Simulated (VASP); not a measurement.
# NbSi: electronic free energy of the static lattice less the lowest against volume, fitted and tested on a withheld row

System: NbSi, 1 Nb and 1 Si in the cell, space group Fm-3m. It takes the structure of COD entry 1010654, TaC (space group 225 there), with all of its atoms replaced by other elements, volume scaled by an estimate. From the study “NbSi with PW91: from relaxation to properties”.

Method: PW91; plane waves and PAW (Nb_sv, Si); invented cell; PW91; plane waves and PAW (Nb_sv, Si); invented cell (VASP 6.6.1). Settings shared by all rows: PAW datasets (Nb_sv, Si), PAW release PBE 64, 9×9×9 k-mesh, ENCUT 400 eV, ISMEAR -1, SIGMA 0.05 eV. Spin-orbit coupling is left out; it would split some degenerate bands. The k-sampling is coarse for a metal, so the Fermi level, pressures and the shape of the cell carry errors. With an odd electron count and no spin the cell is a metal by construction. All values are for a static lattice at zero temperature.

Each row is one run; the cell is scaled evenly and the fractional positions agree within 0.0002.

Results; the value marked ? is withheld:

| volume (Å³/atom) | electronic free energy of the static lattice less the lowest (meV/atom) |
| --- | --- |
| 16.037 | 34.22 |
| 16.378 | ? |
| 16.719 | 4.13 |
| 17.061 | 0.00 |
| 17.402 | 2.42 |
| 17.743 | 10.61 |
| 18.084 | 24.07 |

**Question.** Fit the rows given and predict the electronic free energy of the static lattice less the lowest at volume = 16.378 Å³/atom.

**Law.** Energy against volume follows the Birch–Murnaghan form, which is a polynomial in the Eulerian strain: third order, a cubic in t = (V/17.061)^(−2/3) − 1. In symbols, E = c0 + c1 t + c2 t² + c3 t³, with electronic free energy of the static lattice less the lowest in meV/atom.

**Fit.** Least squares on 6 rows gives c0 = 0.036933, c1 = 55.1398, c2 = 17992.5 and c3 = -926.456.

```
volume (Å³/atom)          t  computed     fit  computed − fit
          16.037   0.042128     34.22  34.223          -0.003
          16.719   0.013591      4.13   4.108           0.022
          17.061          0      0.00   0.037          -0.037
          17.402  -0.013107      2.42   2.407           0.013
          17.743  -0.025792     10.61  10.600           0.010
          18.084  -0.038078     24.07  24.076          -0.006
```

The slope vanishes at t = -0.001532, so the minimum lies at V = 17.061 × (1 + t)^(−3/2) = 17.1 Å³/atom. There B = V d²E/dV² = (4/9)(1 + t)² (d²E/dt²) / V = 149 GPa.

**Prediction.** At volume = 16.378 Å³/atom, t = 0.027612, so the law predicts 15.258 meV/atom. The computed value is 15.21 meV/atom, 0.048 below the prediction. The row lies between fitted rows, so this is an interpolation. The miss is 2.5 times the rms residual of the fit, 0.019.

Wall times in the study that this comes from, which may hold more runs than are used here (VASP, SCF, PW91, NbSi, 2 atoms, k-mesh 9×9×9, cutoff 400 eV): 7 runs, 5.8 to 10 s each, on 1 MPI rank of Intel Xeon Platinum 8488C (Sapphire Rapids), shared host.

[Lines on the potential files, build, host, timing and source positions are cut from VASP's logs without a mark.]

[Logs are printed without paths, hosts, clocks, repeated set-up lines and the standing remarks that a program may print on its own settings, such as how far it seeks lower states.]

[Hosts, paths, dates, database ids (printed as entryN), source tags and the programs' standing remarks are cut or masked in the printed files.]

[A measured line is paired with the nearest computed mode of its activity, which favours agreement.]

[In band tables of VASP the shares of atoms and orbitals are scaled to a sum of 1 inside the atoms' spheres.]
